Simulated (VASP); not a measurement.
# HfW2 (Fd-3m) in VASP: single point with PBEsol

Aim: the single point of HfW2 with PBEsol.

All numbers are computed with VASP 6.6.1; they aren't measurements. Logs are shortened: lines on timing, memory, paths and dates and some standing lists are left out, and cuts for length are marked.

## (1) The cell of the first run

It takes space group Fd-3m (No. 227, cubic). Conventional cell: a = 7.591 Å, b = 7.591 Å, c = 7.591 Å, α = 90.00°, β = 90.00°, γ = 90.00°. Within 4.1 Å of Hf (site symmetry -43m) lie 12 W at 3.15 Å and 4 Hf at 3.29 Å. W (site symmetry -3m) has 6 W at 2.68 Å and 6 Hf at 3.15 Å within 3.5 Å.

## (2) Single point, PBEsol

File INCAR:

```
SYSTEM = HfW2
PREC = Accurate
ENCUT = 520
EDIFF = 1E-6
ISMEAR = 1
SIGMA = 0.15
LREAL = .FALSE.
LASPH = .TRUE.
NELM = 60
ALGO = Normal
ISIF = 2
LWAVE = .FALSE.
LCHARG = .TRUE.
GGA = PS
LELF = .TRUE.
LVHAR = .TRUE.
NBANDS = 47
```

File KPOINTS:

```
regular mesh
0
G
  5 5 5
  0 0 0
```

File POSCAR:

```
HfW2
1.0
    0.0000000000      3.7955000000      3.7955000000
    3.7955000000      0.0000000000      3.7955000000
    3.7955000000      3.7955000000      0.0000000000
Hf W
2 4
Direct
    0.0000000000      0.0000000000      0.0000000000
    0.2500000000      0.2500000000      0.2500000000
    0.6250000000      0.6250000000      0.6250000000
    0.1250000000      0.6250000000      0.6250000000
    0.6250000000      0.6250000000      0.1250000000
    0.6250000000      0.1250000000      0.6250000000
```

Potentials or basis: VASP PAW PBE potentials, release 64 (Hf_pv, W_sv).

On the command line:

```
cat potpaw_PBE.64/Hf_pv/POTCAR potpaw_PBE.64/W_sv/POTCAR > POTCAR
mpirun -np 1 vasp_std > vasp.out
```

OUTCAR:

```text
SYSTEM = HfW2
   PREC = Accurate
   ENCUT = 520
   EDIFF = 1E-6
   ISMEAR = 1
   LREAL = .FALSE.
   LASPH = .TRUE.
   NELM = 60
   ISIF = 2
   GGA = PS

 ion  position               nearest neighbor table
   1  0.000  0.000  0.000-   3 3.15   5 3.15   6 3.15   3 3.15   4 3.15   5 3.15   3 3.15   4 3.15
                             6 3.15   4 3.15   5 3.15   6 3.15   2 3.29   2 3.29   2 3.29   2 3.29
   2  0.250  0.250  0.250-   4 3.15   5 3.15   6 3.15   3 3.15   4 3.15   6 3.15   3 3.15   4 3.15
                             5 3.15   3 3.15   5 3.15   6 3.15   1 3.29   1 3.29   1 3.29   1 3.29
   3  0.625  0.625  0.625-   4 2.68   5 2.68   6 2.68   5 2.68   6 2.68   4 2.68   1 3.15   2 3.15
                             1 3.15   2 3.15   1 3.15   2 3.15
   4  0.125  0.625  0.625-   3 2.68   5 2.68   6 2.68   3 2.68   5 2.68   6 2.68   2 3.15   1 3.15
                             1 3.15   2 3.15   2 3.15   1 3.15
   5  0.625  0.625  0.125-   3 2.68   3 2.68   4 2.68   6 2.68   6 2.68   4 2.68   1 3.15   2 3.15
                             1 3.15   2 3.15   1 3.15   2 3.15
   6  0.625  0.125  0.625-   3 2.68   5 2.68   3 2.68   4 2.68   5 2.68   4 2.68   2 3.15   1 3.15
                             2 3.15   2 3.15   1 3.15   1 3.15

  LATTYP: Found a face centered cubic cell.
 ALAT       =     7.5910000000

  Lattice vectors:

 A1 = (   0.0000000000,   3.7955000000,   3.7955000000)
 A2 = (   3.7955000000,   0.0000000000,   3.7955000000)
 A3 = (   3.7955000000,   3.7955000000,   0.0000000000)

Analysis of symmetry for initial positions (statically):
=====================================================================
 Subroutine PRICEL returns:
 Original cell was already a primitive cell.

 Routine SETGRP: Setting up the symmetry group for a
 face centered cubic supercell.

 Subroutine GETGRP returns: Found 48 space group operations
 (whereof 24 operations were pure point group operations)
 out of a pool of 48 trial point group operations.

The static configuration has the point symmetry T_d .
 The point group associated with its full space group is O_h .

Analysis of symmetry for dynamics (positions and initial velocities):
=====================================================================
 Subroutine PRICEL returns:
 Original cell was already a primitive cell.

 Routine SETGRP: Setting up the symmetry group for a
 face centered cubic supercell.

 Subroutine GETGRP returns: Found 48 space group operations
 (whereof 24 operations were pure point group operations)
 out of a pool of 48 trial point group operations.

The dynamic configuration has the point symmetry T_d .
 The point group associated with its full space group is O_h .

 Subroutine INISYM returns: Found 48 space group operations
 (whereof 24 operations are pure point group operations),
 and found     1 'primitive' translations

----------------------------------------------------------------------------------------

                                     Primitive cell

  volume of cell :     109.3546

  direct lattice vectors                    reciprocal lattice vectors
     0.000000000  3.795500000  3.795500000    -0.131734949  0.131734949  0.131734949
     3.795500000  0.000000000  3.795500000     0.131734949 -0.131734949  0.131734949
     3.795500000  3.795500000  0.000000000     0.131734949  0.131734949 -0.131734949

  length of vectors
     5.367647576  5.367647576  5.367647576     0.228171625  0.228171625  0.228171625

  position of ions in fractional coordinates (direct lattice)
     0.000000000  0.000000000  0.000000000
     0.250000000  0.250000000  0.250000000
     0.625000000  0.625000000  0.625000000
     0.125000000  0.625000000  0.625000000
     0.625000000  0.625000000  0.125000000
     0.625000000  0.125000000  0.625000000

  ion indices of the primitive-cell ions
   primitive index   ion index
                 1           1
                 2           2
                 3           3
                 4           4
                 5           5
                 6           6

----------------------------------------------------------------------------------------

 KPOINTS: regular mesh

Automatic generation of k-mesh.
 Grid dimensions read from file:
 generate k-points for:    5    5    5

 Generating k-lattice:

  Cartesian coordinates                     Fractional coordinates (reciprocal lattice)
    -0.026346990  0.026346990  0.026346990     0.200000000  0.000000000  0.000000000
     0.026346990 -0.026346990  0.026346990     0.000000000  0.200000000  0.000000000
     0.026346990  0.026346990 -0.026346990     0.000000000  0.000000000  0.200000000

  Length of vectors
     0.045634325  0.045634325  0.045634325

  Shift w.r.t. Gamma in fractional coordinates (k-lattice)
     0.000000000  0.000000000  0.000000000

 Subroutine IBZKPT returns following result:
 ===========================================

 Found     10 irreducible k-points:

 Following reciprocal coordinates:
            Coordinates               Weight
  0.000000  0.000000  0.000000      1.000000
  0.200000  0.000000  0.000000      8.000000
  0.400000  0.000000  0.000000      8.000000
  0.200000  0.200000  0.000000      6.000000
  0.400000  0.200000  0.000000     24.000000
 -0.400000  0.200000  0.000000     24.000000
 -0.200000  0.200000  0.000000     12.000000
  0.400000  0.400000  0.000000      6.000000
 -0.400000  0.400000  0.000000     12.000000
 -0.400000  0.400000  0.200000     24.000000
   k-points           NKPTS =     10   k-points in BZ     NKDIM =     10   number of bands    NBANDS=     47
   number of dos      NEDOS =    301   number of ions     NIONS =      6
   total plane-waves  NPLWV =  64000
   dimension x,y,z NGX =    40 NGY =   40 NGZ =   40
   dimension x,y,z NGXF=    80 NGYF=   80 NGZF=   80
   ions per type =               2   4
   NGX,Y,Z   is equivalent  to a cutoff of  12.39, 12.39, 12.39 a.u.
   NGXF,Y,Z  is equivalent  to a cutoff of  24.78, 24.78, 24.78 a.u.
 SYSTEM =  HfW2
   PREC   = accura    normal or accurate (medium, high low for compatibility)
   ISTART =      0    job   : 0-new  1-cont  2-samecut
   ICHARG =      2    charge: 1-file 2-atom 10-const
   ISPIN  =      1    spin polarized calculation?
   LNONCOLLINEAR =      F non collinear calculations
   LSORBIT =      F    spin-orbit coupling
   LASPH  =      T    aspherical Exc in radial PAW
   ENCUT  =  520.0 eV  38.22 Ry    6.18 a.u.   9.98  9.98  9.98*2*pi/ulx,y,z
   NELM   =     60;   NELMIN=  2; NELMDL= -5     # of ELM steps
   EDIFF  = 0.1E-05   stopping-criterion for ELM
   LREAL  =      F    real-space projection
   EDIFFG = 0.1E-04   stopping-criterion for IOM
   NSW    =      0    number of steps for IOM
   IBRION =     -1    ionic relax: 0-MD 1-quasi-New 2-CG
   NFREE  =      0    steps in history (QN), initial steepest desc. (CG)
   ISIF   =      2    stress and relaxation
   ISYM   =      2    0-nonsym 1-usesym 2-fastsym
   POTIM  = 0.5000    time-step for ionic-motion
   TEBEG  =    0.0;   TEEND  =   0.0 temperature during run
   PSTRESS=    0.0 pullay stress
   NELECT =      76.0000    total number of electrons
   NUPDOWN=      -1.0000    fix difference up-down
   EMIN   =  10.00;   EMAX   =-10.00  energy-range for DOS
   EFERMI =   0.00;   METHOD = LEGACY
   ISMEAR =     1;   SIGMA  =   0.15  broadening in eV -4-tet -1-fermi 0-gaus
   EFERMI_NEDOS =   21; number of points for ismear=-14 and -15
   IALGO  =     38    algorithm
   IMIX   =      4    mixing-type and parameters
     AMIX     =   0.40;   BMIX     =  1.00
     AMIX_MAG =   1.60;   BMIX_MAG =  1.00
  volume/ion in A,a.u.               =      18.23       122.99
  Fermi-wavevector in a.u.,A,eV,Ry     =   1.450108  2.740307 28.610513  2.102813
  Thomas-Fermi vector in A             =   2.567758
   LORBIT       =      0    0 simple, 1 ext, 2 COOP (PROOUT), +10 PAW based schemes
   GGA     = PS    functional components
   LHFCALC =     F    Hartree Fock is set to
   AEXX    =    0.0000 exact exchange contribution
   IVDW    =     0    specifies the selected vdW correction
   LEPSILON=     F    determine dielectric tensor
   LRPA    =     F    only Hartree local field effects (RPA)
 non-spin polarized calculation
 Methfessel and Paxton  Order N= 1 SIGMA  =   0.15
  energy-cutoff  :      520.00
  volume of cell :      109.35
 maximum number of plane-waves:      2961
   NGX = 19   NGY = 19   NGZ = 19

 number of electron      75.9999997 magnetization

 Free energy of the ion-electron system (eV)
  ---------------------------------------------------
  ext. energy  EPLUGINS =         0.00000000
  ---------------------------------------------------
  free energy    TOTEN  =       -77.14304275 eV

  energy without entropy =      -77.14568537  energy(sigma->0) =      -77.14392362

 E-fermi :   7.7747     XC(G=0): -12.7295

 val. band max:        7.7221237130   @ k =  -0.4000   0.4000   0.2000
 cond. band min:       7.8947116527   @ k =   0.4000   0.4000   0.0000
 fundamental gap:      0.1725879397
 Fermi energy:         7.7747424604

 k-point     1 :       0.0000    0.0000    0.0000
  band No.  band energies     occupation
      1     -65.6283      2.00000
      2     -65.4746      2.00000
      3     -65.4746      2.00000
      4     -65.4746      2.00000
      5     -30.9152      2.00000
      6     -30.1890      2.00000
[... 39 lines left out ...]
     46      10.3780     -0.00000
     47      11.9176      0.00000

 k-point     2 :       0.2000    0.0000    0.0000
  band No.  band energies     occupation
      1     -65.6178      2.00000
      2     -65.4855      2.00000
      3     -65.4747      2.00000
      4     -65.4747      2.00000
      5     -30.8233      2.00000
      6     -30.1579      2.00000
[... 39 lines left out ...]
     46      10.4864     -0.00000
     47      11.8605      0.00000

 k-point     3 :       0.4000    0.0000    0.0000
  band No.  band energies     occupation
      1     -65.5954      2.00000
      2     -65.5082      2.00000
      3     -65.4747      2.00000
      4     -65.4747      2.00000
      5     -30.6584      2.00000
      6     -30.0944      2.00000
[... 39 lines left out ...]
     46      10.3401     -0.00000
     47      11.1062      0.00000

 k-point     4 :       0.2000    0.2000    0.0000
  band No.  band energies     occupation
      1     -65.6138      2.00000
      2     -65.4895      2.00000
      3     -65.4747      2.00000
      4     -65.4747      2.00000
      5     -30.7863      2.00000
      6     -30.1926      2.00000
[... 39 lines left out ...]
     46      10.8704      0.00000
     47      11.6809      0.00000

 k-point     5 :       0.4000    0.2000    0.0000
  band No.  band energies     occupation
      1     -65.5931      2.00000
      2     -65.5105      2.00000
      3     -65.4747      2.00000
      4     -65.4747      2.00000
      5     -30.6179      2.00000
      6     -30.1643      2.00000
[... 39 lines left out ...]
     46      11.0427      0.00000
     47      11.2059      0.00000

 k-point     6 :      -0.4000    0.2000    0.0000
  band No.  band energies     occupation
      1     -65.5815      2.00000
      2     -65.5222      2.00000
      3     -65.4747      2.00000
      4     -65.4747      2.00000
      5     -30.5438      2.00000
      6     -30.0984      2.00000
[... 39 lines left out ...]
     46      11.0425      0.00000
     47      11.1163      0.00000

 k-point     7 :      -0.2000    0.2000    0.0000
  band No.  band energies     occupation
      1     -65.6021      2.00000
      2     -65.5014      2.00000
      3     -65.4747      2.00000
      4     -65.4747      2.00000
      5     -30.6913      2.00000
      6     -30.1399      2.00000
[... 39 lines left out ...]
     46      10.9315      0.00000
     47      11.7082      0.00000

 k-point     8 :       0.4000    0.4000    0.0000
  band No.  band energies     occupation
      1     -65.5756      2.00000
      2     -65.5282      2.00000
      3     -65.4747      2.00000
      4     -65.4747      2.00000
      5     -30.4724      2.00000
      6     -30.2402      2.00000
[... 39 lines left out ...]
     46      10.9518      0.00000
     47      11.4258      0.00000

 k-point     9 :      -0.4000    0.4000    0.0000
  band No.  band energies     occupation
      1     -65.5593      2.00000
      2     -65.5446      2.00000
      3     -65.4747      2.00000
      4     -65.4747      2.00000
      5     -30.3725      2.00000
      6     -30.2411      2.00000
[... 39 lines left out ...]
     46      11.2281      0.00000
     47      11.3315      0.00000

 k-point    10 :      -0.4000    0.4000    0.2000
  band No.  band energies     occupation
      1     -65.5711      2.00000
      2     -65.5327      2.00000
      3     -65.4747      2.00000
      4     -65.4747      2.00000
      5     -30.4415      2.00000
      6     -30.1873      2.00000
[... 39 lines left out ...]
     46      11.2450      0.00000
     47      11.3766      0.00000

------------------------ aborting loop because EDIFF is reached ----------------------------------------

  FORCE on cell =-STRESS in cart. coord.  units (eV):
  Direction    XX          YY          ZZ          XY          YZ          ZX
  --------------------------------------------------------------------------------------
  -------------------------------------------------------------------------------------
  Total       -2.8889240     -2.8889240     -2.8889240      0.0000000     -0.0000000      0.0000000
  in kB      -42.3262425    -42.3262425    -42.3262425      0.0000000     -0.0000000      0.0000000
  external PRESSURE =     -42.3262425 kB  Pullay stress =       0.0000000 kB

 VOLUME and BASIS-vectors are now :
 -----------------------------------------------------------------------------
  energy-cutoff  :      520.00
  volume of cell :      109.35
      direct lattice vectors                 reciprocal lattice vectors
     0.000000000  3.795500000  3.795500000    -0.131734949  0.131734949  0.131734949
     3.795500000  0.000000000  3.795500000     0.131734949 -0.131734949  0.131734949
     3.795500000  3.795500000  0.000000000     0.131734949  0.131734949 -0.131734949

 POSITION                                       TOTAL-FORCE (eV/Angst)
 -----------------------------------------------------------------------------------
      0.00000      0.00000      0.00000        -0.000000     -0.000000     -0.000000
      1.89775      1.89775      1.89775         0.000000      0.000000      0.000000
      4.74437      4.74437      4.74437        -0.000000     -0.000000      0.000000
      4.74437      2.84662      2.84662        -0.000000     -0.000000      0.000000
      2.84662      2.84662      4.74437        -0.000000     -0.000000      0.000000
      2.84662      4.74437      2.84662        -0.000000     -0.000000      0.000000
 -----------------------------------------------------------------------------------
    total drift:                                0.000000      0.000000      0.000000

  FREE ENERGIE OF THE ION-ELECTRON SYSTEM (eV)
  ---------------------------------------------------
  free  energy   TOTEN  =       -77.1430427476 eV

  energy  without entropy=      -77.1456853743  energy(sigma->0) =      -77.14392362
```

Run time: 1.9 min. Hardware: 1 thread of Intel Xeon 8259CL, shared host; peak memory 0.26 GiB.

Results:

- Free energy: -77.1430 eV
- Pressure: -4.2 GPa
- Band gap on the k mesh: zero (band 38 reaches 9.16 eV, above the bottom of band 39 at 7.66 eV)

Caveat: the PAW data sets were made with another functional, which shifts forces and pressure a little; spin-orbit coupling is left out, which moves the levels of the heavy elements.
